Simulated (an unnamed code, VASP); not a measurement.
# In2Pt (Damiaoite): VASP beside the unnamed code

One calculation is typed for both programs; each brings its own data sets. How far apart do they land? The cell is taken from a series of runs on this material, whose earlier steps may have relaxed, scaled, displaced or heated it; both programs get it as it stands.

Calculated with the unnamed code; plane waves, with VASP 6.6.1 beside it; LDA.

## 1. The structure

Symmetry: Fm-3m, No. 225, cubic system. Conventional cell: a = 6.313 Å, b = 6.313 Å, c = 6.313 Å, α = 90.00°, β = 90.00°, γ = 90.00°. In has 4 Pt at 2.73 Å nearest. Nearest to Pt lie 8 In at 2.73 Å. Farther neighbours are not listed.

## 2. The unnamed code: relaxation of cell and atoms, LDA

The unnamed code runs on its default PAW (the set named soft_2) files.

The relaxed volume is the usual yardstick between codes: in a stiff, nearly cubic crystal its relative difference is about their pressure difference at one cell divided by the bulk modulus.

Contents of input.yaml:

```yaml
crystal:
  lattice:
    - [-3.1562836857, 0.0, 3.1562836857]
    - [0.0, 3.1562836857, 3.1562836857]
    - [-3.1562836857, 3.1562836857, 0.0]
  atoms:
    - { symbol: In, position: [0.75, 0.75, 0.75] }
    - { symbol: In, position: [0.25, 0.25, 0.25] }
    - { symbol: Pt, position: [0.0, 0.0, 0.0] }
kpoints:
  mp_grid: { grid: [12, 12, 12] }
hamiltonian:
  xc: lda
scf:
  occupations: { method: methfessel_paxton, width: 0.15 }
output:
  forces: true
  stress: true
  eigenvalues: true
relax:
  adjacent_minimum: "off"
  f_tol: 0.001
  max_steps: 60
  cell: { stress_tol: 0.01 }
```

The run is started by

```sh
> dft run input.yaml --threads 2 --pin off --max-ram 5120MiB --backend cpu --events-out ev --progress --plain --runs-dir out
```

Numbers of over 12 decimals in the logs are rounded to 6 here.

The log of the run:

```text
Engine: dft, x86_64-unknown-linux-gnu
Pseudopotentials: kind: paw
Pseudopotential: In, paw, valence charge 13, recommended cutoff 420 eV (normal), In.paw
Pseudopotential: Pt, paw, valence charge 18, recommended cutoff 420 eV (normal), Pt.paw
Functional definition: SPW92
  exchange = slater_x
  correlation = pw_c
Crystal: 3 atoms, lattice volume = 62.887 Å³
Basis set: ecut = 420 eV, 1243 PW (Γ)
Bands: 27, of which v1, the nominal top of the filled ones, is band 22 counted from 1 (21 counted from 0)
Symmetry: 48 space group operations
Space group: Fm-3m (ITA 225), of the structure as read, at distance tolerance 4.0e-5 Å
k-points: 72 of 1728
Non-local potential: In, projectors of the file, l = 0: 2, l = 1: 2, l = 2: 2, l = 3: 2
Non-local potential: Pt, projectors of the file, l = 0: 3, l = 1: 2, l = 2: 2, l = 3: 1
PAW form: soft (Blöchl's): semilocal exchange-correlation on the pseudo side does not see the compensation charge
PAW frozen core: In, regenerated for the run's functional, and the local potential with it (the file was generated under x = pbe(κ = 0.804, μ = 0.219515), c = pbe(β = 0.066725))
PAW frozen core: Pt, regenerated for the run's functional, and the local potential with it (the file was generated under x = pbe(κ = 0.804, μ = 0.219515), c = pbe(β = 0.066725))
PAW one-centre angular grid: In, 590 points (default); XC on 64 Gauss nodes
PAW one-centre angular grid: Pt, 590 points (default); XC on 64 Gauss nodes
Initial density: superposition of atomic densities (neutral atoms: chi_scale 0, normalization atom), corrected by the library's trained network
Initial wavefunctions: pseudopotential atomic-orbital guess
Functional: x = slater, c = lda
SCF iter   1: F=—  HF=-23160.843031 eV  |F-HF|=—  |Δ(HF+E_count)|=         —  Δρ=8.63e-3  dr2=2.78e-2  ethr=1.77e-3  ⟨swp⟩=5.5  Hψ=7743  notcnv=0
preconditioner: auto → LDOS  [metal: Δε(μ)=0.028 eV  Ē_g=14.119 eV  σ=0.150 eV  W_gap=0.16  n_scr=14 (ndim 8)  ℏωp=28.1 eV  f_vac=0.033  D(μ)=1.18/eV (n_scr^D=8)  β→1.0]
SCF iter   2: F=—  HF=-23160.841504 eV  |F-HF|=—  |Δ(HF+E_count)|=   1.53e-3  S|Δr|=    0.00e0  Δρ=5.98e-3  dr2=1.68e-2  ethr=6.31e-5  ⟨swp⟩=2.0  Hψ=4000  notcnv=0
SCF iter   3: F=—  HF=-23160.833458 eV  |F-HF|=—  |Δ(HF+E_count)|=   8.05e-3  S|Δr|=    0.00e0  Δρ=6.14e-4  dr2=1.22e-4  ethr=3.83e-5  ⟨swp⟩=2.2  Hψ=3087  notcnv=0
SCF iter   4: F=—  HF=-23160.833424 eV  |F-HF|=—  |Δ(HF+E_count)|=   3.37e-5  S|Δr|=    0.00e0  Δρ=4.79e-5  dr2=1.20e-6  ethr=2.78e-7  ⟨swp⟩=2.0  Hψ=2858  notcnv=0
SCF iter   5: F=—  HF=-23160.833431 eV  |F-HF|=—  |Δ(HF+E_count)|=   6.85e-6  S|Δr|=    0.00e0  Δρ=1.61e-5  dr2=1.78e-7  ethr=2.27e-10  ⟨swp⟩=7.8  Hψ=9954  notcnv=0
SCF iter   6: F=-23160.833431 eV  HF=-23160.833431 eV  |F-HF|=2.36e-9  |Δ(HF+E_count)|=   3.43e-8  S|Δr|=    0.00e0  Δρ=3.39e-6  dr2=5.01e-9  ethr=2.27e-10  ⟨swp⟩=4.2  Hψ=5999  notcnv=0
SCF 1 converged in 6 iterations: F = -23160.833431 eV  dr2 = 5.01e-9
  greatest PAW one-centre occupation: 1.000 electrons in one spin orbital (limit 2), on the Pt atom at site 2 (counted from 0), in its partial waves of l = 0
relax step   1: F+E_penalty+E_count = -23160.83343099 eV  Δ(F+E_penalty+E_count) = +0.000e0 eV  max|allowed force component| = 2.621e-17 eV/Å  Δτ_max = 0.0000 Å  P = +0.015 GPa  Ω = 62.887 Å³  (6 SCF iters, dr2 threshold 1.00e-7 eV, accepted)
[...]
relax step   2: F+E_penalty+E_count = -23160.83342464 eV  Δ(F+E_penalty+E_count) = +6.348e-6 eV  max|allowed force component| = 1.511e-16 eV/Å  Δτ_max = 0.0000 Å  P = -0.023 GPa  Ω = 62.907 Å³  energy of the carried Pulay correction = -5.835e-6 eV  (4 SCF iters, dr2 threshold 5.70e-10 eV, rejected (line search))
[...]
relax step   3: F+E_penalty+E_count = -23160.83342906 eV  Δ(F+E_penalty+E_count) = +1.926e-6 eV  max|allowed force component| = 3.701e-17 eV/Å  Δτ_max = 0.0000 Å  P = -0.000 GPa  Ω = 62.895 Å³  energy of the carried Pulay correction = -2.305e-6 eV  (6 SCF iters, accepted)
[...]
relax step   4: F+E_penalty+E_count = -23160.83343215 eV  Δ(F+E_penalty+E_count) = -3.081e-6 eV  max|allowed force component| = 7.401e-17 eV/Å  Δτ_max = 0.0000 Å  P = -0.000 GPa  Ω = 62.895 Å³  stress off target by 8.00e-5 GPa  SCF on the basis re-selected at this cell (its energy is not comparable with the rows above)  (4 SCF iters)
basis re-selected at this cell: Δ(F+E_penalty+E_count) = -3.081e-6 eV, ΔP = -0.000 GPa vs the last step (what re-selecting the basis moved, of the pressure what is left beyond the Pulay correction that the steps carried, after the strain that the cell walked since its last selection, with what the two solves' SCF thresholds leave and, on support functions, any second-order correction that the steps lacked; it is no m [...]
SCF converged after 4 iterations
Stability not checked: this state was not tested for a lower state beside it, because cold or Methfessel-Paxton smearing, or corrected tetrahedra, fill the levels in a way that the test cannot read (fill_not_monotonic; see scf.lower_state_search)
Free energy (F): -23160.833432 eV
Harris-Foulkes:  -23160.833432 eV  (|F-HF|=3.64e-12)
Internal energy: -23160.834031 eV  (E = F + TS)
E sigma→0 (E₀):  -23160.833582 eV
Entropy (-TS):   0.000599 eV (0.200 meV/atom)
Fermi energy:    13.744334 eV
--- Per-component energies (eV) ---
  E_band       = -259.413715
  E_kinetic    = 1131.574235
  E_local      = -4280.224323  (includes V_loc(G=0)·N_el)
  E_nonlocal   = 947.125763
  E_hartree    = 1677.414316
  E_xc         = -689.730336
  E_vxc        = -507.978775  (∫ρ·V_xc dr)
  E_paw        = -17210.231024  (= ΣΔE_a)
  E_vpaw       = -904.739466  (= ΣTr[D̂ρ^β])
  E_aug_tail   = 0.000212  (compensation charges beyond the density's cutoff)
  E_ewald      = -4737.795817
  E_core_change = 1.032942  (= ΣΔE_core)
  E_smearing   = 0.000599  (= −TS)
  E_closure    = 0.000000  (closes the sum)
  Σ components = -23160.833432   (vs F -23160.833432, Δ=0.00e0)
--- Forces (eV/Å), atoms counted from 1 ---
  atom   1  In    -0.00000000    -0.00000000    -0.00000000
  atom   2  In     0.00000000     0.00000000     0.00000000
  atom   3  Pt     0.00000000     0.00000000    -0.00000000
  max |Σ_I F_I| component: 2.78e-17 eV/Å
--- Stress (GPa, compression-positive) ---
       -0.000080      -0.000000      -0.000000
       -0.000000      -0.000080       0.000000
        0.000000       0.000000      -0.000080
  P = ⅓ Tr σ = -0.0001 GPa (-0.001 kbar)
--- Band table (eV; the first three rows and the last of 72) ---
  k-point 0: bands = [... 18 lower, 10.7947, 10.7947, 14.6985, 18.2324, 18.2324, 18.2324, 18.5631, 18.5631, ... 1 higher]
  k-point 1: bands = [... 18 lower, 10.7755, 10.7755, 14.7335, 16.8237, 17.6514, 17.6514, 18.9902, 18.9902, ... 1 higher]
  k-point 2: bands = [... 18 lower, 10.7305, 10.7305, 14.2477, 15.9641, 16.9412, 16.9412, 18.7996, 19.0745, ... 1 higher]
  k-point 71: bands = [... 18 lower, 10.5736, 10.8696, 11.1226, 11.1226, 12.6385, 18.5539, 18.5539, 20.0784, ... 1 higher]
--- Relaxed structure (3 steps of the walk, 2 accepted, 1 SCFs on fresh bases) ---
  F+E_penalty+E_count = -23160.83343215 eV   max|allowed force component| = 7.401e-17 eV/Å   (the final SCF, on the basis selected at the relaxed cell)
  cell:  # Å, volume = 62.8946 Å³
    - [-3.156418, 0, 3.156418]
    - [0, 3.156418, 3.156418]
    - [-3.156418, 3.156418, 0]
  atoms:
    - { symbol: In, position: [0.75, 0.75, 0.75] }
    - { symbol: In, position: [0.25, 0.25, 0.25] }
    - { symbol: Pt, position: [0, 0, 0] }
```

Run time: 9.1 s. Hardware: 2 threads of Intel Xeon Platinum 8488C (Sapphire Rapids), shared host; peak memory 0.49 GiB.

## 3. VASP: relaxation of cell and atoms, LDA

The same cell, functional (in two slightly different forms), mesh and smearing now go to VASP, with its own data sets.

Lines of VASP's logs that name or quote its potential files are left out.

Contents of INCAR:

```
SYSTEM = In2Pt
PREC = Accurate
ENCUT = 500
EDIFF = 1E-07
NELM = 120
ISMEAR = 1
SIGMA = 0.15
LREAL = .FALSE.
ALGO = Normal
GGA = PW92
NBANDS = 24
LASPH = .TRUE.
LORBIT = 11
LWAVE = .FALSE.
LCHARG = .FALSE.
ISIF = 3
IBRION = 2
NSW = 80
EDIFFG = -0.005
GGA_COMPAT = .FALSE.
NELMIN = 4
```

Contents of POSCAR:

```
In2Pt
1.0
   -3.1562840000      0.0000000000      3.1562840000
    0.0000000000      3.1562840000      3.1562840000
   -3.1562840000      3.1562840000      0.0000000000
In Pt
2 1
Direct
    0.7500000000      0.7500000000      0.7500000000
    0.2500000000      0.2500000000      0.2500000000
    0.0000000000      0.0000000000      0.0000000000
```

Contents of KPOINTS:

```
Automatic mesh
0
Gamma
12 12 12
0 0 0
```

PAW data sets: In_d and Pt (LDA family, release 64).

The run is started by

```sh
> mpirun -np 1 vasp_std
```

The log of the run:

```text
[banner, memory and clock lines left out]
running    1 mpi-ranks, on    1 nodes
 distrk:  each k-point on    1 cores,    1 groups
 distr:  one band on    1 cores,    1 groups

 POSCAR found type information on POSCAR InPt
 POSCAR found :  2 types and       3 ions
|                                                                             |
|               ----> ADVICE to this user running VASP <----                  |
|                                                                             |
|     You enforced a specific xc type in the INCAR file but a different       |
|     [... a line on the potential file left out ...]
|     I HOPE YOU KNOW WHAT YOU ARE DOING!                                     |
|                                                                             |

 LDA part: xc-table for (Slater(with rela. corr.)+PW92), standard interpolation
 POSCAR, INCAR and KPOINTS ok, starting setup
 FFT: planning ... GRIDC
 FFT: planning ... GRID_SOFT
 FFT: planning ... GRID
 WAVECAR not read
 entering main loop
       N       E                     dE             d eps       ncg     rms          rms(c)
DAV:   1     0.317865367961E+03    0.31787E+03   -0.17153E+04  3496   0.201E+03
DAV:   2     0.117834332829E+02   -0.30608E+03   -0.29492E+03  3592   0.453E+02
DAV:   3    -0.150862171449E+02   -0.26870E+02   -0.26450E+02  4328   0.148E+02
DAV:   4    -0.158353215216E+02   -0.74910E+00   -0.74850E+00  4040   0.258E+01
DAV:   5    -0.158749771921E+02   -0.39656E-01   -0.39654E-01  5352   0.519E+00    0.899E+00
DAV:   6    -0.155541571743E+02    0.32082E+00   -0.66684E-01  4048   0.859E+00    0.399E+00
DAV:   7    -0.154684887373E+02    0.85668E-01   -0.10288E-01  4816   0.494E+00    0.179E+00
DAV:   8    -0.154507197960E+02    0.17769E-01   -0.37745E-02  4320   0.139E+00    0.409E-01
DAV:   9    -0.154497073716E+02    0.10124E-02   -0.38048E-03  4744   0.945E-01    0.128E-01
DAV:  10    -0.154496967567E+02    0.10615E-04   -0.21642E-04  4840   0.213E-01    0.583E-02
DAV:  11    -0.154496949946E+02    0.17621E-05   -0.22919E-05  4928   0.485E-02    0.132E-02
DAV:  12    -0.154496953184E+02   -0.32388E-06   -0.12775E-06  4080   0.782E-03    0.359E-03
DAV:  13    -0.154496952686E+02    0.49803E-07   -0.10893E-07  3208   0.304E-03
   1 F= -.15449695E+02 E0= -.15449848E+02  d E =-.154497E+02
 curvature:   0.00 expect dE= 0.000E+00 dE for cont linesearch  0.000E+00
 trial: gam= 0.00000 g(F)=  0.328E-48 g(S)=  0.749E-03 ort = 0.000E+00 (trialstep = 0.100E+01)
 search vector abs. value=  0.749E-03
 bond charge predicted
       N       E                     dE             d eps       ncg     rms          rms(c)
DAV:   1    -0.154654529940E+02   -0.15758E-01   -0.35656E-01  4160   0.933E+00    0.795E-01
DAV:   2    -0.154514321816E+02    0.14021E-01   -0.39300E-02  4032   0.271E+00    0.270E-01
DAV:   3    -0.154498860230E+02    0.15462E-02   -0.37276E-03  4896   0.110E+00    0.992E-02
DAV:   4    -0.154496456870E+02    0.24034E-03   -0.63241E-04  4744   0.370E-01    0.951E-02
DAV:   5    -0.154496470766E+02   -0.13896E-05   -0.18626E-05  3704   0.354E-02    0.897E-02
DAV:   6    -0.154496368377E+02    0.10239E-04   -0.49339E-06  4808   0.312E-02    0.815E-02
DAV:   7    -0.154496233377E+02    0.13500E-04   -0.19417E-05  4344   0.328E-02    0.625E-02
DAV:   8    -0.154496228896E+02    0.44812E-06   -0.80623E-07  4536   0.101E-02    0.504E-02
DAV:   9    -0.154496224483E+02    0.44132E-06   -0.88371E-08  2192   0.496E-03    0.442E-02
DAV:  10    -0.154496220142E+02    0.43410E-06   -0.14185E-07  2464   0.506E-03    0.364E-02
DAV:  11    -0.154496215492E+02    0.46500E-06   -0.27108E-07  3240   0.663E-03    0.255E-02
DAV:  12    -0.154496213442E+02    0.20495E-06   -0.12947E-07  1984   0.416E-03    0.186E-02
DAV:  13    -0.154496211579E+02    0.18631E-06   -0.22335E-07  3160   0.615E-03    0.787E-03
DAV:  14    -0.154496211215E+02    0.36478E-07   -0.11925E-07  1992   0.352E-03
   2 F= -.15449621E+02 E0= -.15449841E+02  d E =0.741472E-04
 trial-energy change:    0.000074  1 .order    0.000087   -0.000749    0.000923
 step:   0.4595(harm=  0.4478)  dis= 0.00000  next Energy=   -15.449869 (dE=-0.173E-03)
 bond charge predicted
       N       E                     dE             d eps       ncg     rms          rms(c)
DAV:   1    -0.154545124839E+02   -0.48913E-02   -0.10352E-01  4152   0.498E+00    0.435E-01
DAV:   2    -0.154503940498E+02    0.41184E-02   -0.11626E-02  4016   0.148E+00    0.145E-01
DAV:   3    -0.154499441404E+02    0.44991E-03   -0.10947E-03  4888   0.599E-01    0.529E-02
DAV:   4    -0.154498752347E+02    0.68906E-04   -0.18069E-04  4736   0.196E-01    0.524E-02
DAV:   5    -0.154498763555E+02   -0.11208E-05   -0.50696E-06  3648   0.188E-02    0.519E-02
DAV:   6    -0.154498768389E+02   -0.48336E-06   -0.14394E-07  2608   0.533E-03    0.543E-02
DAV:   7    -0.154498694635E+02    0.73753E-05   -0.23795E-05  3608   0.370E-02    0.473E-02
DAV:   8    -0.154498698081E+02   -0.34453E-06   -0.11613E-06  4768   0.161E-02    0.425E-02
DAV:   9    -0.154498690800E+02    0.72806E-06   -0.28999E-07  3520   0.973E-03    0.331E-02
DAV:  10    -0.154498680901E+02    0.98989E-06   -0.39644E-06  4504   0.302E-02    0.118E-02
DAV:  11    -0.154498680486E+02    0.41468E-07   -0.13669E-07  2352   0.445E-03
   3 F= -.15449868E+02 E0= -.15450052E+02  d E =-.172780E-03
 curvature:  -0.22 expect dE=-0.401E-07 dE for cont linesearch -0.401E-07
 trial: gam= 0.00000 g(F)=  0.198E-48 g(S)=  0.179E-06 ort =-0.116E-04 (trialstep = 0.892E+00)
 search vector abs. value=  0.179E-06
 reached required accuracy - stopping structural energy minimisation
```

(Continued in part 2 of 2.)

[Lines on the potential files, build, host, timing and source positions are cut from VASP's logs without a mark.]

[Logs are printed without paths, hosts, clocks, repeated set-up lines and the standing remarks that a program may print on its own settings, such as how far it seeks lower states.]

[Hosts, paths, dates, database ids (printed as entryN), source tags and the programs' standing remarks are cut or masked in the printed files.]

[VASP runs that did not converge can be left out without a line of their own.]
